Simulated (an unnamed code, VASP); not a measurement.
# HfSiO4 (Hafnon) in two plane-wave programs, part 2 of 2

One calculation is typed for both programs; each brings its own data sets. How far apart do they land? The cell is taken from a series of runs on this material, whose earlier steps may have relaxed, scaled, displaced or heated it; both programs get it as it stands.

VASP 6.6.1 and the unnamed code.

So far. Step 3 (VASP: single point, PBE): The run ends at a pressure of 5.81 GPa, with forces up to 0.53 eV/Å.

### Step 5. The unnamed code: single point, LDA

Level of this step: the unnamed code beside VASP: Kohn-Sham DFT, plane waves, LDA (unnamed code).

A single point takes one fixed geometry, so differences don't come from the geometry; what else differs is listed under the comparison.

The cell is taken from a series of runs on this material, whose earlier steps may have relaxed, scaled, displaced or heated it; both programs get it as it stands.

input.yaml

```yaml
crystal:
  lattice:
    - [-3.28625, 3.28625, 2.9816]
    - [3.28625, -3.28625, 2.9816]
    - [3.28625, 3.28625, -2.9816]
  atoms:
    - { symbol: Hf, position: [0.0, 0.0, 0.0] }
    - { symbol: Hf, position: [0.75, 0.25, 0.5] }
    - { symbol: Si, position: [0.5, 0.5, 0.0] }
    - { symbol: Si, position: [0.25, 0.75, 0.5] }
    - { symbol: O, position: [0.6802, 0.4957, 0.8155] }
    - { symbol: O, position: [0.2457, 0.9302, 0.3155] }
    - { symbol: O, position: [0.6802, 0.8647, 0.1845] }
    - { symbol: O, position: [0.6147, 0.9302, 0.6845] }
    - { symbol: O, position: [0.0698, 0.3853, 0.3155] }
    - { symbol: O, position: [0.5043, 0.3198, 0.1845] }
    - { symbol: O, position: [0.0698, 0.7543, 0.6845] }
    - { symbol: O, position: [0.1353, 0.3198, 0.8155] }
kpoints:
  mp_grid: { grid: [5, 5, 5] }
scf:
  occupations: { method: fixed }
hamiltonian:
  xc: lda
  pseudopotentials: { kind: paw }
output:
  optics:
    e_range: [0, 14]
    de: 0.05
    sigma: 0.1
    nscf_kmesh: { grid: [6, 6, 6] }
    bands: { spectra_wanted_up_to: 14 }
```

Run with:

```console
dft run input.yaml --threads 4 --pin off --max-ram 8192MiB --backend cpu --events-out ev --progress --plain --runs-dir out
```

Numbers of over 12 decimals in the logs are rounded to 6 here.

Log:

```text
[...]
Crystal: 12 atoms, lattice volume = 128.798 Å³
Basis set: ecut = 420 eV, 2513 PW (Γ)
Bands: 66, of which v1, the nominal top of the filled ones, is band 54 counted from 1 (53 counted from 0)
Symmetry: 16 space group operations
[...]
k-points: 18 of 125
[...]
--- Band table (eV; the first three rows and the last of 18) ---
  k-point 0: bands = [... 50 lower, 9.1379, 9.1379, 9.1623, 9.7154, 15.3861, 15.6636, 15.7846, 15.8694, ... 8 higher]
  k-point 1: bands = [... 50 lower, 8.8952, 9.0105, 9.1627, 9.5483, 15.2426, 15.3455, 15.7704, 15.8405, ... 8 higher]
  k-point 2: bands = [... 50 lower, 8.8158, 8.8765, 9.0955, 9.2114, 15.0217, 15.0402, 15.9483, 15.9712, ... 8 higher]
  k-point 17: bands = [... 50 lower, 8.6093, 8.7056, 8.7611, 8.8635, 15.6786, 15.7335, 16.2415, 16.3329, ... 8 higher]
[key lines of the parts left out:]
SCF converged after 10 iterations
Free energy (F): -36632.372540 eV
Fermi energy:    9.715414 eV
```

Wall time 44 s (4 threads of Intel Xeon Platinum 8375C at 2.90GHz (Ice Lake), shared host); peak memory 2.3 GiB.

### Step 6. VASP: single point, LDA

The same cell, functional (in two slightly different forms) and mesh now go to VASP, with its own data sets.

INCAR

```
SYSTEM = HfSiO4
PREC = Accurate
ENCUT = 520
EDIFF = 1E-06
NELM = 120
ISMEAR = 0
SIGMA = 0.01
LREAL = .FALSE.
ALGO = Normal
GGA = PW92
NBANDS = 50
LASPH = .TRUE.
LORBIT = 11
LWAVE = .FALSE.
LCHARG = .FALSE.
ISIF = 2
GGA_COMPAT = .FALSE.
EFERMI = MIDGAP
KPAR = 2
```

POSCAR

```
HfSiO4
1.0
   -3.2862500000      3.2862500000      2.9816000000
    3.2862500000     -3.2862500000      2.9816000000
    3.2862500000      3.2862500000     -2.9816000000
Hf Si O
2 2 8
Direct
    0.0000000000      0.0000000000      1.0000000000
    0.7500000000      0.2500000000      0.5000000000
    0.5000000000      0.5000000000      1.0000000000
    0.2500000000      0.7500000000      0.5000000000
    0.6802000000      0.4957000000      0.8155000000
    0.2457000000      0.9302000000      0.3155000000
    0.6802000000      0.8647000000      0.1845000000
    0.6147000000      0.9302000000      0.6845000000
    0.0698000000      0.3853000000      0.3155000000
    0.5043000000      0.3198000000      0.1845000000
    0.0698000000      0.7543000000      0.6845000000
    0.1353000000      0.3198000000      0.8155000000
```

KPOINTS

```
Automatic mesh
0
Gamma
5 5 5
0 0 0
```

Potentials, in the order of the species: Hf_pv, Si and O (LDA family, release 64).

Run with:

```console
mpirun -np 2 vasp_std
```

Log:

```text
[banner, memory and clock lines left out]
running    2 mpi-ranks, on    1 nodes
[...]
|                                                                             |
|               ----> ADVICE to this user running VASP <----                  |
|                                                                             |
|     You enforced a specific xc type in the INCAR file but a different       |
|     [... a line on the potential file left out ...]
|     I HOPE YOU KNOW WHAT YOU ARE DOING!                                     |
|                                                                             |

 LDA part: xc-table for (Slater(with rela. corr.)+PW92), standard interpolation
 POSCAR, INCAR and KPOINTS ok, starting setup
[...]
entering main loop
       N       E                     dE             d eps       ncg     rms          rms(c)
DAV:   1     0.438575849396E+03    0.43858E+03   -0.42326E+04  1800   0.149E+03
DAV:   2    -0.108193288831E+03   -0.54677E+03   -0.52890E+03  2200   0.364E+02
DAV:   3    -0.135872969076E+03   -0.27680E+02   -0.27547E+02  2176   0.792E+01
DAV:   4    -0.136215344101E+03   -0.34238E+00   -0.34189E+00  2328   0.963E+00
[...]
DAV:  12    -0.119055298401E+03    0.55641E-05   -0.11753E-04  2120   0.513E-02    0.164E-01
DAV:  13    -0.119055301651E+03   -0.32506E-05   -0.96153E-06  2376   0.158E-02    0.438E-02
DAV:  14    -0.119055301349E+03    0.30233E-06   -0.56762E-07  1320   0.418E-03
   1 F= -.11905530E+03 E0= -.11905530E+03  d E =0.000000E+00
```

OUTCAR, selected parts (step 6):

```text
  Total       -4.9117020     -4.9117020     -4.8378023      0.0000000      0.0000000      0.0000000
  in kB      -61.0987069    -61.0987069    -60.1794377      0.0000000      0.0000000      0.0000000
  external PRESSURE =     -60.7922838 kB  Pullay stress =       0.0000000 kB

 POSITION                                       TOTAL-FORCE (eV/Angst)
 -----------------------------------------------------------------------------------
      0.00000      0.00000      0.00000        -0.000000     -0.000000     -0.000000
     -0.00000      3.28625      1.49080        -0.000000     -0.000000     -0.000000
      0.00000      0.00000      2.98160        -0.000000     -0.000000     -0.000000
      3.28625     -0.00000      1.49080        -0.000000     -0.000000     -0.000000
      2.07362      3.28625      1.07457        -0.330079     -0.000000      0.413146
      3.28625     -1.21263      2.56537        -0.000000     -0.330079      0.413146
      1.21263     -0.00000      4.05617         0.330079     -0.000000      0.413146
      3.28625      1.21263      2.56537        -0.000000      0.330079      0.413146
      2.07362      0.00000      0.41623        -0.330079     -0.000000     -0.413146
      0.00000      1.21263      1.90703        -0.000000      0.330079     -0.413146
      4.49888      0.00000      0.41623         0.330079     -0.000000     -0.413146
      3.28625      2.07362     -1.07457         0.000000     -0.330079     -0.413146
 -----------------------------------------------------------------------------------
    total drift:                               -0.000000     -0.000000      0.000000

  FREE ENERGIE OF THE ION-ELECTRON SYSTEM (eV)
  ---------------------------------------------------
  free  energy   TOTEN  =      -119.0553013490 eV

  energy  without entropy=     -119.0553013490  energy(sigma->0) =     -119.05530135

[... 2 parts as in an earlier step ...]

[... 1 further part left out ...]
[key lines of the parts left out:]
E-fermi :   5.6961
```

The run ends at a pressure of -6.08 GPa, with forces up to 0.53 eV/Å.

### Step 7. Differences

What differs besides the data sets and the points named for the pairs above, as far as they apply: the data sets hold 108 valence electrons in the unnamed code (on its default PAW (the set named soft_2) files) and 76 in VASP; VASP's log shows a relativistic correction to its local exchange, the unnamed code's none. Total energies have different zeros and are not compared.

The two programs side by side:

```csv
quantity,unnamed code,VASP,difference
gap on the k mesh (eV),5.273,5.220,+0.052
```

A gap on the mesh is an upper bound, since the band edges may lie between its points; neither run holds spin-orbit coupling, which can move the band edges of a compound of Hf.

### Step 8. Results

| Property | Result |
| --- | --- |
| difference in gap on the k mesh (single point, PBE) | 0.057 eV |
| difference in gap on the k mesh (single point, LDA) | 0.052 eV |

In words: The difference in gap on the k mesh is 0.057 eV (single point, PBE), within the 0.08 eV picked in this series as the mark of a large difference. The data sets hold unlike numbers of valence electrons (108 in the unnamed code and 76 in VASP), so part of the differences may come from the potentials. How closely two codes agree says nothing of how well the functional describes the real material.

[Lines on the potential files, build, host, timing and source positions are cut from VASP's logs without a mark.]

[Logs are printed without paths, hosts, clocks, repeated set-up lines and the standing remarks that a program may print on its own settings, such as how far it seeks lower states.]

[Hosts, paths, dates, database ids (printed as entryN), source tags and the programs' standing remarks are cut or masked in the printed files.]

[VASP runs that did not converge can be left out without a line of their own.]
